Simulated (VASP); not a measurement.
# Cu7Si2 (P-3m1) in VASP: single point with r2SCAN

Aim: the single point of Cu7Si2 with r2SCAN.

Everything below comes from runs of VASP 6.6.1. Logs are shortened: lines on timing, memory, paths and dates and some standing lists are left out, and cuts for length are marked.

### 1 The cell of the first run

The structure is trigonal, space group P-3m1 (No. 164). Conventional cell: a = 4.085 Å, b = 4.085 Å, c = 7.587 Å, α = 90.00°, β = 90.00°, γ = 120.00°. Si (site symmetry 3m) has 11 Cu at 2.37 to 2.77 Å within 3.1 Å. Within 3.1 Å of Cu (site symmetry 3m) lie 4 Si at 2.37 to 2.63 Å and 7 Cu at 2.59 to 2.71 Å. Cu (site symmetry 3m) has 10 Cu at 2.36 to 2.70 Å and 1 Si at 2.37 Å within 3.1 Å. Within 3.3 Å of Cu (site symmetry 3m) lie 11 Cu at 2.51 to 2.71 Å and 3 Si at 2.58 Å. Cu (site symmetry -3m) has 8 Cu at 2.51 to 2.63 Å and 6 Si at 2.77 Å within 3.3 Å.

### 2 Single point, r2SCAN

POSCAR

```
Cu7Si2
1.0
    4.0847680000      0.0000000000      0.0000000000
   -2.0423840000      3.5375128566      0.0000000000
    0.0000000000      0.0000000000      7.5873940000
Si Cu
2 7
Direct
    0.3333333333      0.6666666667      0.8087100000
    0.6666666667      0.3333333333      0.1912900000
    0.3333333333      0.6666666667      0.1548600000
    0.6666666667      0.3333333333      0.8451400000
    0.3333333333      0.6666666667      0.4957600000
    0.6666666667      0.3333333333      0.5042400000
    0.0000000000      0.0000000000      0.3304700000
    0.0000000000      0.0000000000      0.6695300000
    0.0000000000      0.0000000000      0.0000000000
```

INCAR.step1

```
PREC = Accurate ; ENCUT = 660
ISMEAR = -1 ; SIGMA = 0.2
LREAL = F ; LASPH = T
NELM = 120 ; NBANDS = 52
GGA = PE ; ALGO = Normal
EDIFF = 1E-5 ; LWAVE = T
LCHARG = F ; GGA_COMPAT = F
```

INCAR.step2

```
PREC = Accurate ; ENCUT = 660
EDIFF = 1E-6 ; ISMEAR = -1
SIGMA = 0.2 ; LREAL = F
LASPH = T ; NELM = 120
ALGO = Normal ; ISIF = 2
LWAVE = F ; LCHARG = F
METAGGA = R2SCAN ; LMIXTAU = T
NBANDS = 52 ; ISTART = 1
GGA_COMPAT = F
```

KPOINTS

```
Automatic mesh
0
Gamma
  5 5 3
```

Potentials or basis: VASP PAW PBE potentials, release 64 (Si, Cu).

Command:

```console
$ cat potpaw_PBE.64/Si/POTCAR potpaw_PBE.64/Cu/POTCAR > POTCAR
$ cp INCAR.step1 INCAR
$ mpirun -np 1 vasp_std > vasp.out
$ cp INCAR.step2 INCAR
$ mpirun -np 1 vasp_std > vasp.out
```

OUTCAR:

```text
PREC = Accurate
   ENCUT = 660
   EDIFF = 1E-6
   ISMEAR = -1
   LREAL = F
   LASPH = T
   NELM = 120
   ISIF = 2
   METAGGA = R2SCAN
   ISTART = 1

 ion  position               nearest neighbor table
   1  0.333  0.667  0.809-   5 2.37   4 2.37   4 2.37   4 2.37   8 2.58   8 2.58   8 2.58   3 2.63
                             9 2.77   9 2.77   9 2.77
   2  0.667  0.333  0.191-   6 2.37   3 2.37   3 2.37   3 2.37   7 2.58   7 2.58   7 2.58   4 2.63
                             9 2.77   9 2.77   9 2.77
   3  0.333  0.667  0.155-   2 2.37   2 2.37   2 2.37   5 2.59   1 2.63   9 2.63   9 2.63   9 2.63
                             7 2.71   7 2.71   7 2.71
   4  0.667  0.333  0.845-   1 2.37   1 2.37   1 2.37   6 2.59   2 2.63   9 2.63   9 2.63   9 2.63
                             8 2.71   8 2.71   8 2.71
   5  0.333  0.667  0.496-   6 2.36   6 2.36   6 2.36   1 2.37   3 2.59   7 2.67   7 2.67   7 2.67
                             8 2.70   8 2.70   8 2.70
   6  0.667  0.333  0.504-   5 2.36   5 2.36   5 2.36   2 2.37   4 2.59   8 2.67   8 2.67   8 2.67
                             7 2.70   7 2.70   7 2.70
   7  0.000  0.000  0.330-   9 2.51   8 2.57   2 2.58   2 2.58   2 2.58   5 2.67   5 2.67   5 2.67
                             6 2.70   6 2.70   6 2.70   3 2.71   3 2.71   3 2.71
   8  0.000  0.000  0.670-   9 2.51   7 2.57   1 2.58   1 2.58   1 2.58   6 2.67   6 2.67   6 2.67
                             5 2.70   5 2.70   5 2.70   4 2.71   4 2.71   4 2.71
   9  0.000  0.000  0.000-   7 2.51   8 2.51   3 2.63   4 2.63   4 2.63   3 2.63   4 2.63   3 2.63
                             1 2.77   2 2.77   1 2.77   2 2.77   2 2.77   1 2.77

  LATTYP: Found a hexagonal cell.
 ALAT       =     4.0847680000
 C/A-ratio  =     1.8574846846

  Lattice vectors:

 A1 = (   4.0847680000,   0.0000000000,   0.0000000000)
 A2 = (  -2.0423840000,   3.5375128566,   0.0000000000)
 A3 = (   0.0000000000,   0.0000000000,   7.5873940000)

Analysis of symmetry for initial positions (statically):
=====================================================================
 Subroutine PRICEL returns:
 Original cell was already a primitive cell.

 Routine SETGRP: Setting up the symmetry group for a
 hexagonal supercell.

 Subroutine GETGRP returns: Found 12 space group operations
 (whereof 12 operations were pure point group operations)
 out of a pool of 24 trial point group operations.

The static configuration has the point symmetry D_3d.

Analysis of symmetry for dynamics (positions and initial velocities):
=====================================================================
 Subroutine PRICEL returns:
 Original cell was already a primitive cell.

 Routine SETGRP: Setting up the symmetry group for a
 hexagonal supercell.

 Subroutine GETGRP returns: Found 12 space group operations
 (whereof 12 operations were pure point group operations)
 out of a pool of 24 trial point group operations.

The dynamic configuration has the point symmetry D_3d.

 Subroutine INISYM returns: Found 12 space group operations
 (whereof 12 operations are pure point group operations),
 and found     1 'primitive' translations

----------------------------------------------------------------------------------------

                                     Primitive cell

  volume of cell :     109.6372

  direct lattice vectors                    reciprocal lattice vectors
     4.084768000  0.000000000  0.000000000     0.244811945  0.141342242  0.000000000
    -2.042384000  3.537512857  0.000000000     0.000000000  0.282684485  0.000000000
     0.000000000  0.000000000  7.587394000     0.000000000  0.000000000  0.131797558

  length of vectors
     4.084768000  4.084768000  7.587394000     0.282684485  0.282684485  0.131797558

  position of ions in fractional coordinates (direct lattice)
     0.333333333  0.666666667  0.808710000
     0.666666667  0.333333333  0.191290000
     0.333333333  0.666666667  0.154860000
     0.666666667  0.333333333  0.845140000
     0.333333333  0.666666667  0.495760000
     0.666666667  0.333333333  0.504240000
     0.000000000  0.000000000  0.330470000
     0.000000000  0.000000000  0.669530000
     0.000000000  0.000000000  0.000000000

  ion indices of the primitive-cell ions
   primitive index   ion index
                 1           1
                 2           2
                 3           3
                 4           4
                 5           5
                 6           6
                 7           7
                 8           8
                 9           9

----------------------------------------------------------------------------------------

 KPOINTS: Automatic mesh

Automatic generation of k-mesh.
 Grid dimensions read from file:
 generate k-points for:    5    5    3

 Generating k-lattice:

  Cartesian coordinates                     Fractional coordinates (reciprocal lattice)
     0.048962389  0.028268448  0.000000000     0.200000000  0.000000000  0.000000000
     0.000000000  0.056536897  0.000000000     0.000000000  0.200000000  0.000000000
     0.000000000  0.000000000  0.043932519     0.000000000  0.000000000  0.333333333

  Length of vectors
     0.056536897  0.056536897  0.043932519

  Shift w.r.t. Gamma in fractional coordinates (k-lattice)
     0.000000000  0.000000000  0.000000000

 Subroutine IBZKPT returns following result:
 ===========================================

 Found     12 irreducible k-points:

 Following reciprocal coordinates:
            Coordinates               Weight
  0.000000  0.000000  0.000000      1.000000
  0.200000  0.000000  0.000000      6.000000
  0.400000  0.000000  0.000000      6.000000
  0.200000  0.200000  0.000000      6.000000
  0.400000  0.200000  0.000000      6.000000
  0.000000  0.000000  0.333333      2.000000
  0.200000  0.000000  0.333333      6.000000
  0.000000  0.200000  0.333333      6.000000
  0.400000  0.000000  0.333333      6.000000
  0.000000  0.400000  0.333333      6.000000
  0.200000  0.200000  0.333333     12.000000
  0.400000  0.200000  0.333333     12.000000
   k-points           NKPTS =     12   k-points in BZ     NKDIM =     12   number of bands    NBANDS=     52
   number of dos      NEDOS =    301   number of ions     NIONS =      9
   total plane-waves  NPLWV =  82944
   dimension x,y,z NGX =    36 NGY =   36 NGZ =   64
   dimension x,y,z NGXF=    72 NGYF=   72 NGZF=  128
   ions per type =               2   7
   NGX,Y,Z   is equivalent  to a cutoff of  14.65, 14.65, 14.02 a.u.
   NGXF,Y,Z  is equivalent  to a cutoff of  29.30, 29.30, 28.05 a.u.
 SYSTEM =  unknown system
   PREC   = accura    normal or accurate (medium, high low for compatibility)
   ISTART =      1    job   : 0-new  1-cont  2-samecut
   ICHARG =      0    charge: 1-file 2-atom 10-const
   ISPIN  =      1    spin polarized calculation?
   LNONCOLLINEAR =      F non collinear calculations
   LSORBIT =      F    spin-orbit coupling
   LASPH  =      T    aspherical Exc in radial PAW
   ENCUT  =  660.0 eV  48.51 Ry    6.96 a.u.   8.56  8.56 15.89*2*pi/ulx,y,z
   NELM   =    120;   NELMIN=  2; NELMDL=  0     # of ELM steps
   EDIFF  = 0.1E-05   stopping-criterion for ELM
   LREAL  =      F    real-space projection
   EDIFFG = 0.1E-04   stopping-criterion for IOM
   NSW    =      0    number of steps for IOM
   IBRION =     -1    ionic relax: 0-MD 1-quasi-New 2-CG
   NFREE  =      0    steps in history (QN), initial steepest desc. (CG)
   ISIF   =      2    stress and relaxation
   ISYM   =      2    0-nonsym 1-usesym 2-fastsym
   POTIM  = 0.5000    time-step for ionic-motion
   TEBEG  =    0.0;   TEEND  =   0.0 temperature during run
   PSTRESS=    0.0 pullay stress
   NELECT =      85.0000    total number of electrons
   NUPDOWN=      -1.0000    fix difference up-down
   EMIN   =  10.00;   EMAX   =-10.00  energy-range for DOS
   EFERMI =   0.00;   METHOD = LEGACY
   ISMEAR =    -1;   SIGMA  =   0.20  broadening in eV -4-tet -1-fermi 0-gaus
   EFERMI_NEDOS =   21; number of points for ismear=-14 and -15
   IALGO  =     38    algorithm
   IMIX   =      4    mixing-type and parameters
     AMIX     =   0.40;   BMIX     =  1.00
     AMIX_MAG =   1.60;   BMIX_MAG =  1.00
  volume/ion in A,a.u.               =      12.18        82.21
  Fermi-wavevector in a.u.,A,eV,Ry     =   1.503933  2.842021 30.773849  2.261814
  Thomas-Fermi vector in A             =   2.614978
   LORBIT       =      0    0 simple, 1 ext, 2 COOP (PROOUT), +10 PAW based schemes
   METAGGA = R2SCAN    functional components
   LHFCALC =     F    Hartree Fock is set to
   AEXX    =    0.0000 exact exchange contribution
   IVDW    =     0    specifies the selected vdW correction
   LEPSILON=     F    determine dielectric tensor
   LRPA    =     F    only Hartree local field effects (RPA)
 non-spin polarized calculation
  energy-cutoff  :      660.00
  volume of cell :      109.64
 maximum number of plane-waves:      4249
 NGX is ok and might be reduce to    36
   NGX = 17   NGY = 17   NGZ = 31

 number of electron      85.0000050 magnetization

 Free energy of the ion-electron system (eV)
  ---------------------------------------------------
  ext. energy  EPLUGINS =         0.00000000
  ---------------------------------------------------
  free energy    TOTEN  =       -93.42962651 eV

  energy without entropy =      -93.16006667  energy(sigma->0) =      -93.29484659

 E-fermi :   8.6988     XC(G=0): -13.3994

 val. band max:        8.5950517014   @ k =   0.2000   0.2000   0.0000
 cond. band min:       8.8266384298   @ k =   0.2000   0.2000   0.0000
 fundamental gap:      0.2315867285
 Fermi energy:         8.6988453968

 k-point     1 :       0.0000    0.0000    0.0000
  band No.  band energies     occupation
      1      -3.7100      2.00000
      2      -1.8389      2.00000
      3       0.3780      2.00000
      4       3.0803      2.00000
      5       3.0803      2.00000
      6       3.2167      2.00000
[... 44 lines left out ...]
     51      13.8236      0.00000
     52      14.3509      0.00000
[... 603 lines left out ...]
     51      15.8289      0.00000
     52      16.3704      0.00000

------------------------ aborting loop because EDIFF is reached ----------------------------------------

  FORCE on cell =-STRESS in cart. coord.  units (eV):
  Direction    XX          YY          ZZ          XY          YZ          ZX
  --------------------------------------------------------------------------------------
  -------------------------------------------------------------------------------------
  Total       -2.6746504     -2.6746504     -2.6537090      0.0000000     -0.0000000      0.0000000
  in kB      -39.0858493    -39.0858493    -38.7798228      0.0000000     -0.0000000      0.0000000
  external PRESSURE =     -38.9838405 kB  Pullay stress =       0.0000000 kB

 VOLUME and BASIS-vectors are now :
 -----------------------------------------------------------------------------
  energy-cutoff  :      660.00
  volume of cell :      109.64
      direct lattice vectors                 reciprocal lattice vectors
     4.084768000  0.000000000  0.000000000     0.244811945  0.141342242  0.000000000
    -2.042384000  3.537512857  0.000000000     0.000000000  0.282684485  0.000000000
     0.000000000  0.000000000  7.587394000     0.000000000  0.000000000  0.131797558

 POSITION                                       TOTAL-FORCE (eV/Angst)
 -----------------------------------------------------------------------------------
     -0.00000      2.35834      6.13600         0.000000     -0.000000     -0.173861
      2.04238      1.17917      1.45139        -0.000000      0.000000      0.173861
     -0.00000      2.35834      1.17498         0.000000      0.000000     -0.209177
      2.04238      1.17917      6.41241         0.000000      0.000000      0.209177
     -0.00000      2.35834      3.76153         0.000000     -0.000000     -0.127007
      2.04238      1.17917      3.82587        -0.000000      0.000000      0.127007
      0.00000      0.00000      2.50741         0.000000     -0.000000      0.079038
      0.00000      0.00000      5.07999         0.000000      0.000000     -0.079038
      0.00000      0.00000      0.00000         0.000000      0.000000      0.000000
 -----------------------------------------------------------------------------------
    total drift:                                0.000000      0.000000     -0.000000

  FREE ENERGIE OF THE ION-ELECTRON SYSTEM (eV)
  ---------------------------------------------------
  free  energy   TOTEN  =       -93.4296265052 eV

  energy  without entropy=      -93.1600666693  energy(sigma->0) =      -93.29484659
```

It took 17 min on 1 thread of Intel Xeon 8259CL, shared host; peak memory 0.34 GiB.

What came out:

* Free energy: -93.4296 eV
* Pressure: -3.9 GPa
* Largest force: 0.209 eV/Å
* Band gap on the k mesh: zero (an odd number of electrons rules out a gap without spin polarisation)

Forces in eV/Å, atoms in the order of the input:
```
Si   0.000  0.000 -0.174
Si   0.000  0.000  0.174
Cu   0.000  0.000 -0.209
Cu   0.000  0.000  0.209
Cu   0.000  0.000 -0.127
Cu   0.000  0.000  0.127
Cu   0.000  0.000  0.079
Cu   0.000  0.000 -0.079
Cu   0.000  0.000  0.000
```

Levels at points of the mesh, in eV from the Fermi level:
| k point | band 40 | band 41 | band 42 | band 43 | band 44 | band 45 |
| --- | --- | --- | --- | --- | --- | --- |
| (0.00, 0.00, 0.00) | 0.99 | 1.24 | 1.24 | 1.71 | 1.71 | 1.90 |

Caveat: the cell stands under tension; the PAW data sets were made with another functional, which shifts forces and pressure a little.
